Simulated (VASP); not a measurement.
# LaTe (Fm-3m) in VASP: settings compared

Aim: see how the results for LaTe move with the level of theory and the settings. Levels: r2SCAN, PBE. Tasks: single point.

Everything below comes from runs of VASP 6.6.1. Logs are shortened: lines on timing, memory, paths and dates and some standing lists are left out, and cuts for length are marked.

## 1. The structure

Symmetry: Fm-3m, No. 225, cubic system. Conventional cell: a = 6.494 Å, b = 6.494 Å, c = 6.494 Å, α = 90.00°, β = 90.00°, γ = 90.00°. La (site symmetry m-3m) is surrounded by 6 Te at 3.25 Å. Te (site symmetry m-3m) has 6 La at 3.25 Å as nearest neighbours.

The cell comes from a database or a generator and needn't be the stable form of this composition.

## 2. Single point, r2SCAN

POSCAR

```
LaTe
1.0
    0.0000000000      3.2471306636      3.2471306636
    3.2471306636      0.0000000000      3.2471306636
    3.2471306636      3.2471306636      0.0000000000
La Te
1 1
Direct
    0.0000000000      0.0000000000      0.0000000000
    0.5000000000      0.5000000000      0.5000000000
```

INCAR.step1

```
PREC = Accurate ; ENCUT = 520
ISMEAR = -1 ; SIGMA = 0.05
LREAL = F ; LASPH = T
NELM = 100 ; NBANDS = 16
GGA = PE ; ALGO = Normal
EDIFF = 1E-4 ; LWAVE = T
LCHARG = F
```

INCAR.step2

```
PREC = Accurate ; ENCUT = 520
EDIFF = 1E-7 ; ISMEAR = -1
SIGMA = 0.05 ; LREAL = F
LASPH = T ; NELM = 100
ALGO = Normal ; ISIF = 2
LWAVE = F ; LCHARG = T
METAGGA = R2SCAN ; LMIXTAU = T
LELF = T ; LVHAR = T
NBANDS = 16 ; ISTART = 1
```

KPOINTS

```
regular mesh
0
Gamma
  9 9 9
```

Potentials or basis: VASP PAW PBE potentials, release 64 (La, Te).

The run is started by

```
$ cat potpaw_PBE.64/La/POTCAR potpaw_PBE.64/Te/POTCAR > POTCAR
$ cp INCAR.step1 INCAR
$ mpirun -np 1 vasp_std > vasp.out
$ cp INCAR.step2 INCAR
$ mpirun -np 1 vasp_std > vasp.out
```

OUTCAR:

```text
PREC = Accurate
   ENCUT = 520
   EDIFF = 1E-7
   ISMEAR = -1
   LREAL = F
   LASPH = T
   NELM = 100
   ISIF = 2
   METAGGA = R2SCAN
   ISTART = 1

 ion  position               nearest neighbor table
   1  0.000  0.000  0.000-   2 3.25   2 3.25   2 3.25   2 3.25   2 3.25   2 3.25
   2  0.500  0.500  0.500-   1 3.25   1 3.25   1 3.25   1 3.25   1 3.25   1 3.25

  LATTYP: Found a face centered cubic cell.
 ALAT       =     6.4942613272

  Lattice vectors:

 A1 = (   0.0000000000,   3.2471306636,   3.2471306636)
 A2 = (   3.2471306636,   0.0000000000,   3.2471306636)
 A3 = (   3.2471306636,   3.2471306636,   0.0000000000)

Analysis of symmetry for initial positions (statically):
=====================================================================
 Subroutine PRICEL returns:
 Original cell was already a primitive cell.

 Routine SETGRP: Setting up the symmetry group for a
 face centered cubic supercell.

 Subroutine GETGRP returns: Found 48 space group operations
 (whereof 48 operations were pure point group operations)
 out of a pool of 48 trial point group operations.

The static configuration has the point symmetry O_h .

Analysis of symmetry for dynamics (positions and initial velocities):
=====================================================================
 Subroutine PRICEL returns:
 Original cell was already a primitive cell.

 Routine SETGRP: Setting up the symmetry group for a
 face centered cubic supercell.

 Subroutine GETGRP returns: Found 48 space group operations
 (whereof 48 operations were pure point group operations)
 out of a pool of 48 trial point group operations.

The dynamic configuration has the point symmetry O_h .

 Subroutine INISYM returns: Found 48 space group operations
 (whereof 48 operations are pure point group operations),
 and found     1 'primitive' translations

----------------------------------------------------------------------------------------

                                     Primitive cell

  volume of cell :      68.4746

  direct lattice vectors                    reciprocal lattice vectors
     0.000000000  3.247130664  3.247130664    -0.153982100  0.153982100  0.153982100
     3.247130664  0.000000000  3.247130664     0.153982100 -0.153982100  0.153982100
     3.247130664  3.247130664  0.000000000     0.153982100  0.153982100 -0.153982100

  length of vectors
     4.592136223  4.592136223  4.592136223     0.266704821  0.266704821  0.266704821

  position of ions in fractional coordinates (direct lattice)
     0.000000000  0.000000000  0.000000000
     0.500000000  0.500000000  0.500000000

  ion indices of the primitive-cell ions
   primitive index   ion index
                 1           1
                 2           2

----------------------------------------------------------------------------------------

 KPOINTS: regular mesh

Automatic generation of k-mesh.
 Grid dimensions read from file:
 generate k-points for:    9    9    9

 Generating k-lattice:

  Cartesian coordinates                     Fractional coordinates (reciprocal lattice)
    -0.017109122  0.017109122  0.017109122     0.111111111  0.000000000  0.000000000
     0.017109122 -0.017109122  0.017109122     0.000000000  0.111111111  0.000000000
     0.017109122  0.017109122 -0.017109122     0.000000000  0.000000000  0.111111111

  Length of vectors
     0.029633869  0.029633869  0.029633869

  Shift w.r.t. Gamma in fractional coordinates (k-lattice)
     0.000000000  0.000000000  0.000000000

 Subroutine IBZKPT returns following result:
 ===========================================

 Found     35 irreducible k-points:

 Following reciprocal coordinates:
            Coordinates               Weight
  0.000000  0.000000  0.000000      1.000000
  0.111111  0.000000  0.000000      8.000000
  0.222222  0.000000  0.000000      8.000000
  0.333333  0.000000  0.000000      8.000000
  0.444444  0.000000  0.000000      8.000000
  0.111111  0.111111  0.000000      6.000000
[... 16 lines left out ...]
 -0.333333  0.333333  0.000000     12.000000
  0.444444  0.444444  0.000000      6.000000
 [... further k-points ...]
   k-points           NKPTS =     35   k-points in BZ     NKDIM =     35   number of bands    NBANDS=     16
   number of dos      NEDOS =    301   number of ions     NIONS =      2
   total plane-waves  NPLWV =  46656
   dimension x,y,z NGX =    36 NGY =   36 NGZ =   36
   dimension x,y,z NGXF=    72 NGYF=   72 NGZF=   72
   ions per type =               1   1
   NGX,Y,Z   is equivalent  to a cutoff of  13.03, 13.03, 13.03 a.u.
   NGXF,Y,Z  is equivalent  to a cutoff of  26.07, 26.07, 26.07 a.u.
 SYSTEM =  unknown system
   PREC   = accura    normal or accurate (medium, high low for compatibility)
   ISTART =      1    job   : 0-new  1-cont  2-samecut
   ICHARG =      0    charge: 1-file 2-atom 10-const
   ISPIN  =      1    spin polarized calculation?
   LNONCOLLINEAR =      F non collinear calculations
   LSORBIT =      F    spin-orbit coupling
   LASPH  =      T    aspherical Exc in radial PAW
   ENCUT  =  520.0 eV  38.22 Ry    6.18 a.u.   8.54  8.54  8.54*2*pi/ulx,y,z
   NELM   =    100;   NELMIN=  2; NELMDL=  0     # of ELM steps
   EDIFF  = 0.1E-06   stopping-criterion for ELM
   LREAL  =      F    real-space projection
   EDIFFG = 0.1E-05   stopping-criterion for IOM
   NSW    =      0    number of steps for IOM
   IBRION =     -1    ionic relax: 0-MD 1-quasi-New 2-CG
   NFREE  =      0    steps in history (QN), initial steepest desc. (CG)
   ISIF   =      2    stress and relaxation
   ISYM   =      2    0-nonsym 1-usesym 2-fastsym
   POTIM  = 0.5000    time-step for ionic-motion
   TEBEG  =    0.0;   TEEND  =   0.0 temperature during run
   PSTRESS=    0.0 pullay stress
   NELECT =      17.0000    total number of electrons
   NUPDOWN=      -1.0000    fix difference up-down
   EMIN   =  10.00;   EMAX   =-10.00  energy-range for DOS
   EFERMI =   0.00;   METHOD = LEGACY
   ISMEAR =    -1;   SIGMA  =   0.05  broadening in eV -4-tet -1-fermi 0-gaus
   EFERMI_NEDOS =   21; number of points for ismear=-14 and -15
   IALGO  =     38    algorithm
   IMIX   =      4    mixing-type and parameters
     AMIX     =   0.40;   BMIX     =  1.00
     AMIX_MAG =   1.60;   BMIX_MAG =  1.00
  volume/ion in A,a.u.               =      34.24       231.04
  Fermi-wavevector in a.u.,A,eV,Ry     =   1.028919  1.944376 14.404151  1.058675
  Thomas-Fermi vector in A             =   2.162941
   LORBIT       =      0    0 simple, 1 ext, 2 COOP (PROOUT), +10 PAW based schemes
   METAGGA = R2SCAN    functional components
   LHFCALC =     F    Hartree Fock is set to
   AEXX    =    0.0000 exact exchange contribution
   IVDW    =     0    specifies the selected vdW correction
   LEPSILON=     F    determine dielectric tensor
   LRPA    =     F    only Hartree local field effects (RPA)
 non-spin polarized calculation
  energy-cutoff  :      520.00
  volume of cell :       68.47
 maximum number of plane-waves:      1863
 NGX is ok and might be reduce to    36
   NGX = 17   NGY = 17   NGZ = 17

 number of electron      17.0000000 magnetization

 Free energy of the ion-electron system (eV)
  ---------------------------------------------------
  ext. energy  EPLUGINS =         0.00000000
  ---------------------------------------------------
  free energy    TOTEN  =       -58.84878500 eV

  energy without entropy =      -58.83882650  energy(sigma->0) =      -58.84380575

 E-fermi :   8.3246     XC(G=0):  -9.8808

 val. band max:        8.2953276004   @ k =   0.4444   0.2222   0.1111
 cond. band min:       8.3308772946   @ k =   0.1111   0.0000   0.0000
 fundamental gap:      0.0355496942
 Fermi energy:         8.3245957419

 k-point     1 :       0.0000    0.0000    0.0000
  band No.  band energies     occupation
      1     -26.6198      2.00000
      2      -9.8505      2.00000
      3      -9.8505      2.00000
      4      -9.8505      2.00000
      5      -4.6271      2.00000
      6       5.6106      2.00000
[... 8 lines left out ...]
     15       9.9230      0.00000
     16       9.9230      0.00000

 k-point     2 :       0.1111    0.0000    0.0000
  band No.  band energies     occupation
      1     -26.6174      2.00000
      2      -9.9064      2.00000
      3      -9.8518      2.00000
      4      -9.8518      2.00000
      5      -4.5086      2.00000
      6       5.1111      2.00000
[... 8 lines left out ...]
     15       9.9246      0.00000
     16       9.9375      0.00000

 k-point     3 :       0.2222    0.0000    0.0000
  band No.  band energies     occupation
      1     -26.6113      2.00000
      2     -10.0408      2.00000
      3      -9.8552      2.00000
      4      -9.8552      2.00000
      5      -4.2060      2.00000
      6       4.1593      2.00000
[... 8 lines left out ...]
     15       9.9286      0.00000
     16       9.9912      0.00000

 k-point     4 :       0.3333    0.0000    0.0000
  band No.  band energies     occupation
      1     -26.6043      2.00000
      2     -10.1825      2.00000
      3      -9.8590      2.00000
      4      -9.8590      2.00000
      5      -3.8508      2.00000
      6       3.3094      2.00000
[... 8 lines left out ...]
     15       9.9332      0.00000
     16      10.1385      0.00000
[... 324 lines left out ...]
 k-point    22 :      -0.4444    0.3333    0.0000
  band No.  band energies     occupation
      1     -26.5931      2.00000
      2     -10.1051      2.00000
      3     -10.0121      2.00000
      4      -9.9240      2.00000
      5      -4.0459      2.00000
      6       3.9820      2.00000
[... 8 lines left out ...]
     15       9.8845      0.00000
     16      10.1252      0.00000

 k-point    23 :      -0.3333    0.3333    0.0000
  band No.  band energies     occupation
      1     -26.5938      2.00000
      2     -10.1157      2.00000
      3     -10.0355      2.00000
      4      -9.8992      2.00000
      5      -3.9046      2.00000
      6       3.5687      2.00000
[... 8 lines left out ...]
     15       9.8854      0.00000
     16      10.1757      0.00000

 k-point    24 :       0.4444    0.4444    0.0000
  band No.  band energies     occupation
      1     -26.5929      2.00000
      2     -10.1073      2.00000
      3      -9.9517      2.00000
      4      -9.9517      2.00000
      5      -4.2564      2.00000
      6       4.1082      2.00000
[... 8 lines left out ...]
     15       9.9038      0.00000
     16      10.1350      0.00000

 [... further k-points ...]

------------------------ aborting loop because EDIFF is reached ----------------------------------------

  FORCE on cell =-STRESS in cart. coord.  units (eV):
  Direction    XX          YY          ZZ          XY          YZ          ZX
  --------------------------------------------------------------------------------------
  -------------------------------------------------------------------------------------
  Total       -0.0424904     -0.0424904     -0.0424904     -0.0000000     -0.0000000      0.0000000
  in kB       -0.9941973     -0.9941973     -0.9941973     -0.0000000     -0.0000000      0.0000000
  external PRESSURE =      -0.9941973 kB  Pullay stress =       0.0000000 kB

 VOLUME and BASIS-vectors are now :
 -----------------------------------------------------------------------------
  energy-cutoff  :      520.00
  volume of cell :       68.47
      direct lattice vectors                 reciprocal lattice vectors
     0.000000000  3.247130664  3.247130664    -0.153982100  0.153982100  0.153982100
     3.247130664  0.000000000  3.247130664     0.153982100 -0.153982100  0.153982100
     3.247130664  3.247130664  0.000000000     0.153982100  0.153982100 -0.153982100

 POSITION                                       TOTAL-FORCE (eV/Angst)
 -----------------------------------------------------------------------------------
      0.00000      0.00000      0.00000         0.000000      0.000000     -0.000000
      3.24713      3.24713      3.24713        -0.000000     -0.000000      0.000000
 -----------------------------------------------------------------------------------
    total drift:                               -0.000000     -0.000000      0.000000

  FREE ENERGIE OF THE ION-ELECTRON SYSTEM (eV)
  ---------------------------------------------------
  free  energy   TOTEN  =       -58.8487849954 eV

  energy  without entropy=      -58.8388264964  energy(sigma->0) =      -58.84380575
```

It took 1.9 min on 1 thread of Intel Xeon 6975P-C (Granite Rapids), shared host; peak memory 0.26 GiB.

Results:

```yaml
Free_energy: -58.8488 eV
Pressure: -0.1 GPa
Band_gap_on_the_k_mesh: none (metal or under the smearing width)
```

Levels at points of the mesh, in eV from the Fermi level:
| k point | band 7 | band 8 | band 9 | band 10 | band 11 | band 12 |
| --- | --- | --- | --- | --- | --- | --- |
| (0.00, 0.00, 0.00) | -2.71 | -2.71 | -0.04 | -0.04 | -0.04 | 0.59 |

Caveat: the PAW data sets were made with another functional, which shifts forces and pressure a little. Spin-orbit coupling is left out, which matters for the levels of La, Te.

## 3. Single point, PBE

INCAR

```
SYSTEM = LaTe
ALGO = Normal ; EDIFF = 1E-7
ENCUT = 520 ; GGA = PE
ISIF = 2 ; ISMEAR = -1
LASPH = .TRUE. ; LCHARG = .FALSE.
LREAL = .FALSE. ; LWAVE = .FALSE.
NBANDS = 16 ; NELM = 100
PREC = Accurate ; SIGMA = 0.05
```

KPOINTS

```
k-points
0
G
  9 9 9
  0 0 0
```

POSCAR is that of step 2.

Potentials or basis: VASP PAW PBE potentials, release 64 (La, Te).

The run is started by

```
$ cat potpaw_PBE.64/La/POTCAR potpaw_PBE.64/Te/POTCAR > POTCAR
$ mpirun -np 1 vasp_std > vasp.out
```

OUTCAR:

```text
SYSTEM = LaTe
   EDIFF = 1E-7
   ENCUT = 520
   GGA = PE
   ISIF = 2
   ISMEAR = -1
   LASPH = .TRUE.
   LREAL = .FALSE.
   NELM = 100
   PREC = Accurate

 ion  position               nearest neighbor table
   1  0.000  0.000  0.000-   2 3.25   2 3.25   2 3.25   2 3.25   2 3.25   2 3.25
   2  0.500  0.500  0.500-   1 3.25   1 3.25   1 3.25   1 3.25   1 3.25   1 3.25

  LATTYP: Found a face centered cubic cell.
 ALAT       =     6.4942613272

  Lattice vectors:

[... 645 lines left out ...]

  FORCE on cell =-STRESS in cart. coord.  units (eV):
  Direction    XX          YY          ZZ          XY          YZ          ZX
  --------------------------------------------------------------------------------------
  -------------------------------------------------------------------------------------
  Total       -0.1170119     -0.1170119     -0.1170119      0.0000000      0.0000000      0.0000000
  in kB       -2.7378602     -2.7378602     -2.7378602      0.0000000      0.0000000      0.0000000
  external PRESSURE =      -2.7378602 kB  Pullay stress =       0.0000000 kB

 VOLUME and BASIS-vectors are now :
 -----------------------------------------------------------------------------
  energy-cutoff  :      520.00
  volume of cell :       68.47
      direct lattice vectors                 reciprocal lattice vectors
     0.000000000  3.247130664  3.247130664    -0.153982100  0.153982100  0.153982100
     3.247130664  0.000000000  3.247130664     0.153982100 -0.153982100  0.153982100
     3.247130664  3.247130664  0.000000000     0.153982100  0.153982100 -0.153982100

 POSITION                                       TOTAL-FORCE (eV/Angst)
 -----------------------------------------------------------------------------------
      0.00000      0.00000      0.00000        -0.000000      0.000000     -0.000000
      3.24713      3.24713      3.24713         0.000000     -0.000000      0.000000
 -----------------------------------------------------------------------------------
    total drift:                                0.000000      0.000000      0.000000

  FREE ENERGIE OF THE ION-ELECTRON SYSTEM (eV)
  ---------------------------------------------------
  free  energy   TOTEN  =       -11.2242453955 eV

  energy  without entropy=      -11.2139387821  energy(sigma->0) =      -11.21909209
```

stdout:

```text
POSCAR found type information on POSCAR LaTe
 POSCAR found :  2 types and       2 ions
 scaLAPACK will be used
 LDA part: xc-table for (Slater+PW92), standard interpolation
 POSCAR, INCAR and KPOINTS ok, starting setup
 FFT: planning ... GRIDC
 FFT: planning ... GRID_SOFT
 FFT: planning ... GRID
 WAVECAR not read
 entering main loop
```

It took 56 s on 1 thread of Intel Xeon Platinum 8488C (Sapphire Rapids), shared host; peak memory 0.23 GiB.

What came out:

- Free energy: -11.2242 eV
- Pressure: -0.3 GPa
- Band gap on the k mesh: none (metal or under the smearing width)

The run has no spin-orbit coupling, so splittings on La, Te are missing.
